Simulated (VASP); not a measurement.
# TaRu (P4/mmm) in VASP: further runs

The runs below take TaRu through single point, with PBEsol.

Program: VASP 6.6.1. These are calculated values, not measurements. Logs are shortened: lines on timing, memory, paths and dates and some standing lists are left out, and cuts for length are marked.

**1. The cell of the first run**

The structure is tetragonal, space group P4/mmm (No. 123). The conventional cell has a = 3.232 Å, b = 3.232 Å, c = 2.989 Å, α = 90.00°, β = 90.00°, γ = 90.00°. Within 3.6 Å of Ta (site symmetry 4/mmm) lie 8 Ru at 2.73 Å and 6 Ta at 2.99 to 3.23 Å. Ru (site symmetry 4/mmm) has 8 Ta at 2.73 Å and 6 Ru at 2.99 to 3.23 Å within 3.6 Å.

**2. Single point, PBEsol**

Contents of INCAR:

```
SYSTEM = TaRu
ALGO     = Normal         ! electronic algorithm
EDIFF    = 1E-6           ! SCF threshold, eV
ENCUT    = 500            ! plane-wave cutoff, eV
GGA      = PS             ! functional
GGA_COMPAT= .FALSE.      
ISIF     = 2              ! what is computed and relaxed
ISMEAR   = 0              ! smearing method
LASPH    = .TRUE.         ! aspherical terms in the spheres
LCHARG   = .TRUE.         ! write CHGCAR
LELF     = .TRUE.         ! ELF
LREAL    = .FALSE.        ! projectors in reciprocal space
LVHAR    = .TRUE.       
LWAVE    = .FALSE.        ! write WAVECAR
NBANDS   = 20             ! bands
NELM     = 120            ! most SCF steps
PREC     = Accurate       ! precision mode
SIGMA    = 0.1            ! smearing width, eV
```

Contents of KPOINTS:

```
k-points
0
G
  11 11 11
  0 0 0
```

Contents of POSCAR:

```
TaRu
1.0
    3.2318822159      0.0000000000      0.0000000000
    0.0000000000      3.2318822159      0.0000000000
    0.0000000000      0.0000000000      2.9888564860
Ta Ru
1 1
Direct
    0.5000000000      0.5000000000      0.5000000000
    0.0000000000      0.0000000000      0.0000000000
```

Potentials or basis: VASP PAW PBE potentials, release 64 (Ta_pv, Ru_pv).

The run is started by

```bash
$ cat potpaw_PBE.64/Ta_pv/POTCAR potpaw_PBE.64/Ru_pv/POTCAR > POTCAR
$ mpirun -np 1 vasp_std > vasp.out
```

OUTCAR:

```text
SYSTEM = TaRu
   EDIFF = 1E-6
   ENCUT = 500
   GGA = PS
   ISIF = 2
   ISMEAR = 0
   LASPH = .TRUE.
   LREAL = .FALSE.
   NELM = 120
   PREC = Accurate

 ion  position               nearest neighbor table
   1  0.500  0.500  0.500-   2 2.73   2 2.73   2 2.73   2 2.73   2 2.73   2 2.73   2 2.73   2 2.73

   2  0.000  0.000  0.000-   1 2.73   1 2.73   1 2.73   1 2.73   1 2.73   1 2.73   1 2.73   1 2.73

  LATTYP: Found a simple tetragonal cell.
 ALAT       =     3.2318822159
 C/A-ratio  =     0.9248036551

  Lattice vectors:

 A1 = (   3.2318822159,   0.0000000000,   0.0000000000)
 A2 = (   0.0000000000,   3.2318822159,   0.0000000000)
 A3 = (   0.0000000000,   0.0000000000,   2.9888564860)

Analysis of symmetry for initial positions (statically):
=====================================================================
 Subroutine PRICEL returns:
 Original cell was already a primitive cell.

 Routine SETGRP: Setting up the symmetry group for a
 simple tetragonal supercell.

 Subroutine GETGRP returns: Found 16 space group operations
 (whereof 16 operations were pure point group operations)
 out of a pool of 16 trial point group operations.

The static configuration has the point symmetry D_4h.

Analysis of symmetry for dynamics (positions and initial velocities):
=====================================================================
 Subroutine PRICEL returns:
 Original cell was already a primitive cell.

 Routine SETGRP: Setting up the symmetry group for a
 simple tetragonal supercell.

 Subroutine GETGRP returns: Found 16 space group operations
 (whereof 16 operations were pure point group operations)
 out of a pool of 16 trial point group operations.

The dynamic configuration has the point symmetry D_4h.

 Subroutine INISYM returns: Found 16 space group operations
 (whereof 16 operations are pure point group operations),
 and found     1 'primitive' translations

----------------------------------------------------------------------------------------

                                     Primitive cell

  volume of cell :      31.2188

  direct lattice vectors                    reciprocal lattice vectors
     3.231882216  0.000000000  0.000000000     0.309417217  0.000000000  0.000000000
     0.000000000  3.231882216  0.000000000     0.000000000  0.309417217  0.000000000
     0.000000000  0.000000000  2.988856486     0.000000000  0.000000000  0.334576118

  length of vectors
     3.231882216  3.231882216  2.988856486     0.309417217  0.309417217  0.334576118

  position of ions in fractional coordinates (direct lattice)
     0.500000000  0.500000000  0.500000000
     0.000000000  0.000000000  0.000000000
[... 72 lines left out ...]
   LNONCOLLINEAR =      F non collinear calculations
   LSORBIT =      F    spin-orbit coupling
   LASPH  =      T    aspherical Exc in radial PAW
   ENCUT  =  500.0 eV  36.75 Ry    6.06 a.u.   5.89  5.89  5.45*2*pi/ulx,y,z
   NELM   =    120;   NELMIN=  2; NELMDL= -5     # of ELM steps
   EDIFF  = 0.1E-05   stopping-criterion for ELM
   LREAL  =      F    real-space projection
   EDIFFG = 0.1E-04   stopping-criterion for IOM
   NSW    =      0    number of steps for IOM
   IBRION =     -1    ionic relax: 0-MD 1-quasi-New 2-CG
   NFREE  =      0    steps in history (QN), initial steepest desc. (CG)
   ISIF   =      2    stress and relaxation
   ISYM   =      2    0-nonsym 1-usesym 2-fastsym
   POTIM  = 0.5000    time-step for ionic-motion
   TEBEG  =    0.0;   TEEND  =   0.0 temperature during run
   PSTRESS=    0.0 pullay stress
   NELECT =      25.0000    total number of electrons
   NUPDOWN=      -1.0000    fix difference up-down
   EMIN   =  10.00;   EMAX   =-10.00  energy-range for DOS
   EFERMI =   0.00;   METHOD = LEGACY
   ISMEAR =     0;   SIGMA  =   0.10  broadening in eV -4-tet -1-fermi 0-gaus
   EFERMI_NEDOS =   21; number of points for ismear=-14 and -15
   IALGO  =     38    algorithm
   IMIX   =      4    mixing-type and parameters
     AMIX     =   0.40;   BMIX     =  1.00
     AMIX_MAG =   1.60;   BMIX_MAG =  1.00
  volume/ion in A,a.u.               =      15.61       105.34
  Fermi-wavevector in a.u.,A,eV,Ry     =   1.520254  2.872863 31.445404  2.311172
  Thomas-Fermi vector in A             =   2.629129
   LORBIT       =      0    0 simple, 1 ext, 2 COOP (PROOUT), +10 PAW based schemes
   GGA     = PS    functional components
   LHFCALC =     F    Hartree Fock is set to
   AEXX    =    0.0000 exact exchange contribution
   IVDW    =     0    specifies the selected vdW correction
   LEPSILON=     F    determine dielectric tensor
   LRPA    =     F    only Hartree local field effects (RPA)
 non-spin polarized calculation
 Gauss-broadening in eV      SIGMA  =   0.10
  energy-cutoff  :      500.00
  volume of cell :       31.22
 maximum number of plane-waves:       810
 NGX is ok and might be reduce to    24
   NGX = 11   NGY = 11   NGZ = 11

 number of electron      25.0000004 magnetization

 Free energy of the ion-electron system (eV)
  ---------------------------------------------------
  ext. energy  EPLUGINS =         0.00000000
  ---------------------------------------------------
  free energy    TOTEN  =       -23.24371410 eV

  energy without entropy =      -23.23069189  energy(sigma->0) =      -23.23720299

 E-fermi :   9.4680     XC(G=0): -13.4666

 val. band max:        9.4602311093   @ k =   0.2727   0.0000   0.2727
 cond. band min:       9.4740144459   @ k =   0.4545   0.2727   0.1818
 fundamental gap:      0.0137833366
 Fermi energy:         9.4680091506

 k-point     1 :       0.0000    0.0000    0.0000
  band No.  band energies     occupation
      1     -33.5709      2.00000
      2     -33.5709      2.00000
      3     -33.4598      2.00000
      4     -25.3737      2.00000
      5     -25.3737      2.00000
      6     -25.2271      2.00000
[... 541 lines left out ...]
     19      19.8745      0.00000
     20      20.0630      0.00000

 [... further k-points ...]
[... 5 lines left out ...]
  --------------------------------------------------------------------------------------
  -------------------------------------------------------------------------------------
  Total       -0.5522373     -0.5522373      0.0283383      0.0000000      0.0000000      0.0000000
  in kB      -28.3413308    -28.3413308      1.4543491      0.0000000      0.0000000      0.0000000
  external PRESSURE =     -18.4094375 kB  Pullay stress =       0.0000000 kB

 VOLUME and BASIS-vectors are now :
 -----------------------------------------------------------------------------
  energy-cutoff  :      500.00
  volume of cell :       31.22
      direct lattice vectors                 reciprocal lattice vectors
     3.231882216  0.000000000  0.000000000     0.309417217  0.000000000  0.000000000
     0.000000000  3.231882216  0.000000000     0.000000000  0.309417217  0.000000000
     0.000000000  0.000000000  2.988856486     0.000000000  0.000000000  0.334576118

 POSITION                                       TOTAL-FORCE (eV/Angst)
 -----------------------------------------------------------------------------------
      1.61594      1.61594      1.49443         0.000000      0.000000      0.000000
      0.00000      0.00000      0.00000         0.000000      0.000000      0.000000
 -----------------------------------------------------------------------------------
    total drift:                                0.000000      0.000000     -0.000000

  FREE ENERGIE OF THE ION-ELECTRON SYSTEM (eV)
  ---------------------------------------------------
  free  energy   TOTEN  =       -23.2437140980 eV

  energy  without entropy=      -23.2306918877  energy(sigma->0) =      -23.23720299
```

OSZICAR:

```text
N       E                     dE             d eps       ncg     rms          rms(c)
DAV:   1     0.226748559317E+03    0.22675E+03   -0.13901E+04  5040   0.126E+03
DAV:   2    -0.189628693202E+02   -0.24571E+03   -0.24027E+03  5552   0.393E+02
DAV:   3    -0.244739087289E+02   -0.55110E+01   -0.54575E+01  5924   0.609E+01
DAV:   4    -0.245130442695E+02   -0.39136E-01   -0.39076E-01  5944   0.517E+00
DAV:   5    -0.245136446224E+02   -0.60035E-03   -0.59998E-03  6064   0.571E-01    0.192E+01
DAV:   6    -0.235308001620E+02    0.98284E+00   -0.21220E+00  5840   0.123E+01    0.775E+00
DAV:   7    -0.235198609352E+02    0.10939E-01   -0.26634E+00  5604   0.841E+00    0.537E+00
DAV:   8    -0.232493918066E+02    0.27047E+00   -0.14448E+00  5652   0.682E+00    0.768E-01
DAV:   9    -0.232441069407E+02    0.52849E-02   -0.22441E-02  5828   0.112E+00    0.251E-01
DAV:  10    -0.232437216565E+02    0.38528E-03   -0.70406E-04  6396   0.206E-01    0.641E-02
DAV:  11    -0.232437185901E+02    0.30664E-05   -0.13621E-04  5832   0.649E-02    0.251E-02
DAV:  12    -0.232437150625E+02    0.35276E-05   -0.23563E-05  5852   0.287E-02    0.676E-03
DAV:  13    -0.232437140980E+02    0.96450E-06   -0.54197E-07  3520   0.559E-03
   1 F= -.23243714E+02 E0= -.23237203E+02  d E =-.130222E-01
```

stdout:

```text
POSCAR found type information on POSCAR TaRu
 POSCAR found :  2 types and       2 ions
 scaLAPACK will be used
 -----------------------------------------------------------------------------
|                                                                             |
|                                                                             |
|     You enforced a specific xc type in the INCAR file but a different       |
|     I HOPE YOU KNOW WHAT YOU ARE DOING!                                     |
|                                                                             |
 -----------------------------------------------------------------------------

 LDA part: xc-table for (Slater+PW92), standard interpolation
 POSCAR, INCAR and KPOINTS ok, starting setup
 FFT: planning ... GRIDC
 FFT: planning ... GRID_SOFT
 FFT: planning ... GRID
 WAVECAR not read
 entering main loop
```

It took 74 s on 1 thread of Intel Xeon 8259CL, shared host; peak memory 0.2 GiB.

Results:

- Free energy: -23.2437 eV
- Pressure: -1.8 GPa

Stress tensor (GPa, compression positive):
```
-2.83  0.00  0.00
 0.00 -2.83  0.00
 0.00  0.00  0.15
```

Levels at points of the mesh, in eV from the Fermi level:
| k point | band 9 | band 10 | band 11 | band 12 | band 13 | band 14 | band 15 | band 16 |
| --- | --- | --- | --- | --- | --- | --- | --- | --- |
| (0.00, 0.00, 0.00) | -5.87 | -2.78 | -1.98 | -1.98 | 0.51 | 1.68 | 4.34 | 4.34 |

Caveat: the PAW data sets were made with another functional, which shifts forces and pressure a little; spin-orbit coupling is left out, which moves the levels of the heavy elements.

**3. Single point, PBEsol**

Contents of INCAR:

```
PREC = Accurate
ENCUT = 500
EDIFF = 1E-6
ISMEAR = 0
SIGMA = 0.1
LREAL = False
LASPH = True
NELM = 120
ALGO = Normal
ISIF = 2
LWAVE = False
LCHARG = False
GGA = PS
NBANDS = 20
GGA_COMPAT = False
```

Contents of KPOINTS:

```
regular mesh
0
Gamma
  11 11 11
```

POSCAR, as its differences from that of step 2:

```diff
@@ -4,3 +4,3 @@
     0.0000000000      3.2318822159      0.0000000000
-    0.0000000000      0.0000000000      2.9888564860
+    0.0000000000      0.0000000000      2.9888564878
 Ta Ru
```

Potentials or basis: VASP PAW PBE potentials, release 64 (Ta_pv, Ru_pv).

The run is started by

```bash
$ cat potpaw_PBE.64/Ta_pv/POTCAR potpaw_PBE.64/Ru_pv/POTCAR > POTCAR
$ mpirun -np 1 vasp_std > vasp.out
```

Run time: 75 s. Hardware: 1 thread of Intel Xeon 8259CL, shared host; peak memory 0.2 GiB.

The run converged. Its results:

- Free energy: -23.2437 eV
- Pressure: -1.8 GPa

Stress tensor (GPa, compression positive):
```
-2.83  0.00  0.00
 0.00 -2.83  0.00
 0.00  0.00  0.15
```

Levels at points of the mesh, in eV from the Fermi level:
| k point | band 9 | band 10 | band 11 | band 12 | band 13 | band 14 | band 15 | band 16 |
| --- | --- | --- | --- | --- | --- | --- | --- | --- |
| (0.00, 0.00, 0.00) | -5.87 | -2.78 | -1.98 | -1.98 | 0.51 | 1.68 | 4.34 | 4.34 |

Caveat: the PAW data sets were made with another functional, which shifts forces and pressure a little; spin-orbit coupling is left out, which moves the levels of the heavy elements.

**4. Single point, PBEsol**

Contents of INCAR:

```
PREC     = Accurate       # precision mode
ENCUT    = 500            # plane-wave cutoff, eV
EDIFF    = 1E-6           # SCF threshold, eV
ISMEAR   = 0              # smearing method
SIGMA    = 0.1            # smearing width, eV
LREAL    = F              # projectors in reciprocal space
LASPH    = T              # aspherical terms in the spheres
NELM     = 120            # most SCF steps
ALGO     = Normal         # electronic algorithm
ISIF     = 2              # what is computed and relaxed
LWAVE    = F              # write WAVECAR
LCHARG   = F              # write CHGCAR
GGA      = PS             # functional
NBANDS   = 20             # bands
GGA_COMPAT= F
```

KPOINTS is that of step 3.

POSCAR, as its differences from that of step 3:

```diff
@@ -4,3 +4,3 @@
     0.0000000000      3.2318822159      0.0000000000
-    0.0000000000      0.0000000000      2.9888564878
+    0.0000000000      0.0000000000      2.9888564860
 Ta Ru
```

The run is started by

```bash
$ cat potpaw_PBE.64/Ta_pv/POTCAR potpaw_PBE.64/Ru_pv/POTCAR > POTCAR
$ mpirun -np 1 vasp_std > vasp.out
```

Run time: 76 s. Hardware: 1 thread of Intel Xeon 8259CL, shared host; peak memory 0.19 GiB.

It converged, with:

- Free energy: -23.2437 eV
- Pressure: -1.8 GPa

Stress tensor (GPa, compression positive):
```
-2.83  0.00  0.00
 0.00 -2.83  0.00
 0.00  0.00  0.15
```

Levels at points of the mesh, in eV from the Fermi level:
```csv
k point,band 10,band 11,band 12,band 13,band 14,band 15
"(0.00, 0.00, 0.00)",-2.78,-1.98,-1.98,0.51,1.68,4.34
```

Caveat: the PAW data sets were made with another functional, which shifts forces and pressure a little; spin-orbit coupling is left out, which moves the levels of the heavy elements.
